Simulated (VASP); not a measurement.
# NbReSi (P1) in VASP: single point with PBEsol

Aim: the single point of NbReSi with PBEsol.

Program: VASP 6.6.1. These are calculated values, not measurements. Logs are shortened: lines on timing, memory, paths and dates and some standing lists are left out, and cuts for length are marked.

## Step 1: The cell of the first run

The typed cell holds 18 atoms: a = 6.817 Å, b = 6.817 Å, c = 6.553 Å, α = 90.00°, β = 90.00°, γ = 120.00°.

## Step 2: Single point, PBEsol

INCAR reads:

```
PREC     = Accurate       # precision mode
ENCUT    = 520            # plane-wave cutoff, eV
EDIFF    = 1E-6           # SCF threshold, eV
ISMEAR   = 0              # smearing method
SIGMA    = 0.05           # smearing width, eV
LREAL    = Auto         
LASPH    = T              # aspherical terms in the spheres
NELM     = 100            # most SCF steps
ALGO     = Normal         # electronic algorithm
ISIF     = 2              # what is computed and relaxed
LWAVE    = F              # write WAVECAR
LCHARG   = F              # write CHGCAR
GGA      = PS             # functional
NBANDS   = 87             # bands
```

KPOINTS reads:

```
Automatic mesh
0
Gamma
  3 3 2
```

POSCAR reads:

```
NbReSi
1.0
    6.8170310579      0.0000000000      0.0000000000
   -3.4085155289      5.9037220746      0.0000000000
    0.0000000000      0.0000000000      6.5534252130
Nb Re Si
6 6 6
Direct
    0.3991238054      0.3924627499      0.2591888890
    0.5959047596      0.9942807141      0.2408915870
    0.9911580351      0.6111822261      0.2445704266
    0.3977270846      0.3998939940      0.7437675477
    0.6043709569      1.0058339341      0.7390782442
    0.9913273286      0.5864623972      0.7500529632
    0.7509562455      0.7416395868      0.0027638982
    0.2742643525      0.0043284558     -0.0099633395
   -0.0021380580      0.2624813601      0.0028252401
    0.7306700019      0.7391115206      0.4967753341
    0.2601309898      0.0025917548      0.5080996413
    0.0011686837      0.2563687756      0.4930900857
    0.6782443793      0.3380674047      0.0289781288
    0.3331344026      0.6714355706      0.0100179674
    0.0106584283      1.0125222571      0.2414586187
    0.6697778464      0.3387525657      0.5012949554
    0.3245601400      0.6809153529      0.5096257135
    0.0066863297      0.9862169876      0.7606465074
```

Potentials or basis: VASP PAW PBE potentials, release 64 (Nb_sv, Re, Si).

Launch:

```
cat potpaw_PBE.64/Nb_sv/POTCAR potpaw_PBE.64/Re/POTCAR potpaw_PBE.64/Si/POTCAR > POTCAR
mpirun -np 1 vasp_std > vasp.out
```

OUTCAR:

```text
PREC = Accurate
   ENCUT = 520
   EDIFF = 1E-6
   ISMEAR = 0
   LREAL = Auto
   LASPH = T
   NELM = 100
   ISIF = 2
   GGA = PS

 ion  position               nearest neighbor table
   1  0.399  0.392  0.259-  16 2.59  13 2.60  15 2.62  14 2.71  10 2.79  17 2.80  12 2.84  11 2.85
                             7 2.92   8 2.93   9 2.94
   2  0.596  0.994  0.241-  14 2.53  13 2.53  17 2.67  16 2.74  15 2.77   8 2.77   9 2.88  10 2.88
                             7 2.89  11 2.90  12 2.94
   3  0.991  0.611  0.245-  13 2.46  14 2.65  16 2.65  15 2.67  17 2.71   7 2.73  10 2.86   9 2.88
                             8 2.92  11 2.93  12 2.94
   4  0.398  0.400  0.744-  16 2.63  17 2.69  14 2.73  18 2.75  10 2.81  11 2.84  13 2.85   8 2.88
                            12 2.88   7 2.91   9 2.94
   5  0.604  0.006  0.739-  17 2.57  16 2.60  14 2.75   8 2.78  11 2.78  13 2.80  18 2.82  10 2.85
                            12 2.87   9 2.92   7 3.00
   6  0.991  0.586  0.750-  17 2.57  16 2.57  13 2.67  18 2.68  14 2.71   9 2.78  12 2.84   7 2.88
                            11 2.95   8 2.97  10 2.97
   7  0.751  0.742  0.003-  18 2.33  15 2.39  13 2.55  14 2.64   3 2.73   6 2.88   2 2.89   4 2.91
                             1 2.92   5 3.00   9 3.08   8 3.09  10 3.24  10 3.32
   8  0.274  0.004  0.990-  18 2.32  15 2.46  14 2.50  13 2.56   2 2.77   5 2.78   4 2.88   3 2.92
                             1 2.93   6 2.97   7 3.09   9 3.16  11 3.16  11 3.40
   9  0.998  0.262  0.003-  15 2.35  13 2.48  18 2.49  14 2.57   6 2.78   3 2.88   2 2.88   5 2.92
                             4 2.94   1 2.94   7 3.08   8 3.16  12 3.21  12 3.34
  10  0.731  0.739  0.497-  18 2.49  15 2.52  16 2.55  17 2.59   1 2.79   4 2.81   5 2.85   3 2.86
                             2 2.88   6 2.97  12 3.05  11 3.13   7 3.24   7 3.32
  11  0.260  0.003  0.508-  18 2.35  17 2.44  15 2.46  16 2.58   5 2.78   4 2.84   1 2.85   2 2.90
                             3 2.93   6 2.95  12 3.03  10 3.13   8 3.16   8 3.40
  12  0.001  0.256  0.493-  15 2.37  18 2.56  16 2.59  17 2.62   1 2.84   6 2.84   5 2.87   4 2.88
                             2 2.94   3 2.94  11 3.03  10 3.05   9 3.21   9 3.34
  13  0.678  0.338  0.029-   3 2.46   9 2.48   2 2.53   7 2.55   8 2.56   1 2.60   6 2.67   5 2.80
                             4 2.85  16 3.10
  14  0.333  0.671  0.010-   8 2.50   2 2.53   9 2.57   7 2.64   3 2.65   6 2.71   1 2.71   4 2.73
                             5 2.75
  15  0.011  0.013  0.241-   9 2.35  12 2.37   7 2.39   8 2.46  11 2.46  10 2.52   1 2.62   3 2.67
                             2 2.77
  16  0.670  0.339  0.501-  10 2.55   6 2.57  11 2.58  12 2.59   1 2.59   5 2.60   4 2.63   3 2.65
                             2 2.74  13 3.10
  17  0.325  0.681  0.510-  11 2.44   5 2.57   6 2.57  10 2.59  12 2.62   2 2.67   4 2.69   3 2.71
                             1 2.80
  18  0.007  0.986  0.761-   8 2.32   7 2.33  11 2.35   9 2.49  10 2.49  12 2.56   6 2.68   4 2.75
                             5 2.82

  LATTYP: Found a hexagonal cell.
 ALAT       =     6.8170310579
 C/A-ratio  =     0.9613312830

  Lattice vectors:

 A1 = (   6.8170310579,   0.0000000000,   0.0000000000)
 A2 = (  -3.4085155289,   5.9037220746,   0.0000000000)
 A3 = (   0.0000000000,   0.0000000000,   6.5534252130)

Analysis of symmetry for initial positions (statically):
=====================================================================
 Subroutine PRICEL returns:
 Original cell was already a primitive cell.

 Routine SETGRP: Setting up the symmetry group for a
 hexagonal supercell.

 Subroutine GETGRP returns: Found  1 space group operations
 (whereof  1 operations were pure point group operations)
 out of a pool of 24 trial point group operations.

The static configuration has the point symmetry C_1 .

Analysis of symmetry for dynamics (positions and initial velocities):
=====================================================================
 Subroutine PRICEL returns:
 Original cell was already a primitive cell.

 Routine SETGRP: Setting up the symmetry group for a
 hexagonal supercell.

 Subroutine GETGRP returns: Found  1 space group operations
 (whereof  1 operations were pure point group operations)
 out of a pool of 24 trial point group operations.

The dynamic configuration has the point symmetry C_1 .

 Subroutine INISYM returns: Found  1 space group operations
 (whereof  1 operations are pure point group operations),
 and found     1 'primitive' translations

----------------------------------------------------------------------------------------

                                     Primitive cell

  volume of cell :     263.7482

  direct lattice vectors                    reciprocal lattice vectors
     6.817031058  0.000000000  0.000000000     0.146691425  0.084692334  0.000000000
    -3.408515529  5.903722075  0.000000000     0.000000000  0.169384667  0.000000000
     0.000000000  0.000000000  6.553425213     0.000000000  0.000000000  0.152591960

  length of vectors
     6.817031058  6.817031058  6.553425213     0.169384667  0.169384667  0.152591960

  position of ions in fractional coordinates (direct lattice)
     0.399123805  0.392462750  0.259188889
     0.595904760  0.994280714  0.240891587
     0.991158035  0.611182226  0.244570427
     0.397727085  0.399893994  0.743767548
     0.604370957  0.005833934  0.739078244
     0.991327329  0.586462397  0.750052963
[... 10 lines left out ...]
     0.324560140  0.680915353  0.509625714
     0.006686330  0.986216988  0.760646507

  ion indices of the primitive-cell ions
   primitive index   ion index
                 1           1
                 2           2
                 3           3
                 4           4
                 5           5
                 6           6
[... 10 lines left out ...]
                17          17
                18          18

----------------------------------------------------------------------------------------

 KPOINTS: Automatic mesh

Automatic generation of k-mesh.
 Grid dimensions read from file:
 generate k-points for:    3    3    2

 Generating k-lattice:

  Cartesian coordinates                     Fractional coordinates (reciprocal lattice)
     0.048897142  0.028230778  0.000000000     0.333333333  0.000000000  0.000000000
     0.000000000  0.056461556  0.000000000     0.000000000  0.333333333  0.000000000
     0.000000000  0.000000000  0.076295980     0.000000000  0.000000000  0.500000000

  Length of vectors
     0.056461556  0.056461556  0.076295980

  Shift w.r.t. Gamma in fractional coordinates (k-lattice)
     0.000000000  0.000000000  0.000000000

 Subroutine IBZKPT returns following result:
 ===========================================

 Found     10 irreducible k-points:

 Following reciprocal coordinates:
            Coordinates               Weight
  0.000000  0.000000  0.000000      1.000000
  0.333333  0.000000  0.000000      2.000000
  0.000000  0.333333  0.000000      2.000000
 -0.333333  0.333333  0.000000      2.000000
  0.333333  0.333333  0.000000      2.000000
  0.000000  0.000000  0.500000      1.000000
  0.333333  0.000000  0.500000      2.000000
  0.000000  0.333333  0.500000      2.000000
 -0.333333  0.333333  0.500000      2.000000
  0.333333  0.333333  0.500000      2.000000
   k-points           NKPTS =     10   k-points in BZ     NKDIM =     10   number of bands    NBANDS=     87
   number of dos      NEDOS =    301   number of ions     NIONS =     18
   total plane-waves  NPLWV = 145800
   dimension x,y,z NGX =    54 NGY =   54 NGZ =   50
   dimension x,y,z NGXF=   108 NGYF=  108 NGZF=  100
   ions per type =               6   6   6
   NGX,Y,Z   is equivalent  to a cutoff of  13.17, 13.17, 12.68 a.u.
   NGXF,Y,Z  is equivalent  to a cutoff of  26.34, 26.34, 25.37 a.u.
 SYSTEM =  unknown system
   PREC   = accura    normal or accurate (medium, high low for compatibility)
   ISTART =      0    job   : 0-new  1-cont  2-samecut
   ICHARG =      2    charge: 1-file 2-atom 10-const
   ISPIN  =      1    spin polarized calculation?
   LNONCOLLINEAR =      F non collinear calculations
   LSORBIT =      F    spin-orbit coupling
   LASPH  =      T    aspherical Exc in radial PAW
   ENCUT  =  520.0 eV  38.22 Ry    6.18 a.u.  12.68 12.68 12.19*2*pi/ulx,y,z
   NELM   =    100;   NELMIN=  2; NELMDL= -5     # of ELM steps
   EDIFF  = 0.1E-05   stopping-criterion for ELM
   LREAL  =      T    real-space projection
   EDIFFG = 0.1E-04   stopping-criterion for IOM
   NSW    =      0    number of steps for IOM
   IBRION =     -1    ionic relax: 0-MD 1-quasi-New 2-CG
   NFREE  =      0    steps in history (QN), initial steepest desc. (CG)
   ISIF   =      2    stress and relaxation
   ISYM   =      2    0-nonsym 1-usesym 2-fastsym
   POTIM  = 0.5000    time-step for ionic-motion
   TEBEG  =    0.0;   TEEND  =   0.0 temperature during run
   PSTRESS=    0.0 pullay stress
   NELECT =     144.0000    total number of electrons
   NUPDOWN=      -1.0000    fix difference up-down
   EMIN   =  10.00;   EMAX   =-10.00  energy-range for DOS
   EFERMI =   0.00;   METHOD = LEGACY
   ISMEAR =     0;   SIGMA  =   0.05  broadening in eV -4-tet -1-fermi 0-gaus
   EFERMI_NEDOS =   21; number of points for ismear=-14 and -15
   IALGO  =     38    algorithm
   IMIX   =      4    mixing-type and parameters
     AMIX     =   0.40;   BMIX     =  1.00
     AMIX_MAG =   1.60;   BMIX_MAG =  1.00
  volume/ion in A,a.u.               =      14.65        98.88
  Fermi-wavevector in a.u.,A,eV,Ry     =   1.338030  2.528510 24.358837  1.790324
  Thomas-Fermi vector in A             =   2.466532
   LORBIT       =      0    0 simple, 1 ext, 2 COOP (PROOUT), +10 PAW based schemes
   GGA     = PS    functional components
   LHFCALC =     F    Hartree Fock is set to
   AEXX    =    0.0000 exact exchange contribution
   IVDW    =     0    specifies the selected vdW correction
   LEPSILON=     F    determine dielectric tensor
   LRPA    =     F    only Hartree local field effects (RPA)
 non-spin polarized calculation
 Gauss-broadening in eV      SIGMA  =   0.05
  energy-cutoff  :      520.00
  volume of cell :      263.75
 maximum number of plane-waves:      7165
 NGX is ok and might be reduce to    54
   NGX = 25   NGY = 25   NGZ = 25

 number of electron     144.0000000 magnetization

 Free energy of the ion-electron system (eV)
  ---------------------------------------------------
  ext. energy  EPLUGINS =         0.00000000
  ---------------------------------------------------
  free energy    TOTEN  =      -189.31112365 eV

  energy without entropy =     -189.28943455  energy(sigma->0) =     -189.30027910

 E-fermi :  11.1347     XC(G=0): -12.9264

 val. band max:       11.1260147584   @ k =  -0.3333   0.3333   0.5000
 cond. band min:      11.1470088834   @ k =   0.3333   0.3333   0.0000
 fundamental gap:      0.0209941250
 Fermi energy:        11.1347462154

 k-point     1 :       0.0000    0.0000    0.0000
  band No.  band energies     occupation
      1     -44.1525      2.00000
      2     -44.1108      2.00000
      3     -44.0936      2.00000
      4     -44.0840      2.00000
      5     -44.0817      2.00000
      6     -44.0601      2.00000
[... 859 lines left out ...]
     83      12.4016      0.00000
     84      12.5769      0.00000
 [bands above 84 left out]

------------------------ aborting loop because EDIFF is reached ----------------------------------------

  FORCE on cell =-STRESS in cart. coord.  units (eV):
  Direction    XX          YY          ZZ          XY          YZ          ZX
  --------------------------------------------------------------------------------------
  -------------------------------------------------------------------------------------
  Total        4.6871390      5.1851018      1.3388144     -0.1162160      0.1428671      0.4477399
  in kB       28.4727155     31.4976641      8.1328249     -0.7059715      0.8678673      2.7198621
  external PRESSURE =      22.7010682 kB  Pullay stress =       0.0000000 kB

 VOLUME and BASIS-vectors are now :
 -----------------------------------------------------------------------------
  energy-cutoff  :      520.00
  volume of cell :      263.75
      direct lattice vectors                 reciprocal lattice vectors
     6.817031058  0.000000000  0.000000000     0.146691425  0.084692334  0.000000000
    -3.408515529  5.903722075  0.000000000     0.000000000  0.169384667  0.000000000
     0.000000000  0.000000000  6.553425213     0.000000000  0.000000000  0.152591960

 POSITION                                       TOTAL-FORCE (eV/Angst)
 -----------------------------------------------------------------------------------
      1.38312      2.31699      1.69858        -0.173101      1.136367     -0.389992
      0.67328      5.86996      1.57866         0.392617      0.087674      1.146167
      4.67353      3.60825      1.60277         1.672082     -0.104838      1.274279
      1.34827      2.36086      4.87422         0.034097      0.598176      0.869915
      4.10013      0.03444      4.84349         0.349813      0.231772      0.985840
      4.75894      3.46231      4.91542         0.026518      0.040078      0.384652
[... 10 lines left out ...]
     -0.10837      4.01993      3.33979         1.002334     -1.261237     -0.860481
     -3.31595      5.82235      4.98484        -1.795490      1.033057     -1.586507
 -----------------------------------------------------------------------------------
    total drift:                                0.003582      0.004265      0.003706

  FREE ENERGIE OF THE ION-ELECTRON SYSTEM (eV)
  ---------------------------------------------------
  free  energy   TOTEN  =      -189.3111236522 eV

  energy  without entropy=     -189.2894345468  energy(sigma->0) =     -189.30027910
```

Run time: 13 min. Hardware: 1 thread of Intel Xeon 6975P-C (Granite Rapids), shared host; peak memory 0.45 GiB.

Results:

```yaml
Free_energy: -189.3111 eV
Pressure: 2.3 GPa
Largest_force: 2.619 eV/Å
Band_gap_on_the_k_mesh: zero (band 72 reaches 11.59 eV, above the bottom of band 73 at 11.07 eV)
```

Forces on the atoms (eV/Å):
```
Nb  -0.173  1.136 -0.390
Nb   0.393  0.088  1.146
Nb   1.672 -0.105  1.274
Nb   0.034  0.598  0.870
Nb   0.350  0.232  0.986
Nb   0.027  0.040  0.385
Re  -1.450 -0.353  0.094
Re  -0.209  0.064  0.719
Re   0.350  0.175 -0.688
Re   0.489  0.699  0.238
Re  -0.194  0.201 -0.593
Re  -0.111  0.274  0.927
Si  -1.162 -0.542 -2.284
Si   0.472 -0.824 -0.862
Si   0.163 -1.041  0.807
Si   0.143 -0.415 -0.183
Si   1.002 -1.261 -0.860
Si  -1.795  1.033 -1.587
```

Stress tensor (GPa, compression positive):
```
 2.85 -0.07  0.27
-0.07  3.15  0.09
 0.27  0.09  0.81
```

Caveat: the k points lie up to 0.48 Å⁻¹ apart; the PAW data sets were made with another functional, which shifts forces and pressure a little; spin-orbit coupling is left out, which moves the levels of the heavy elements.
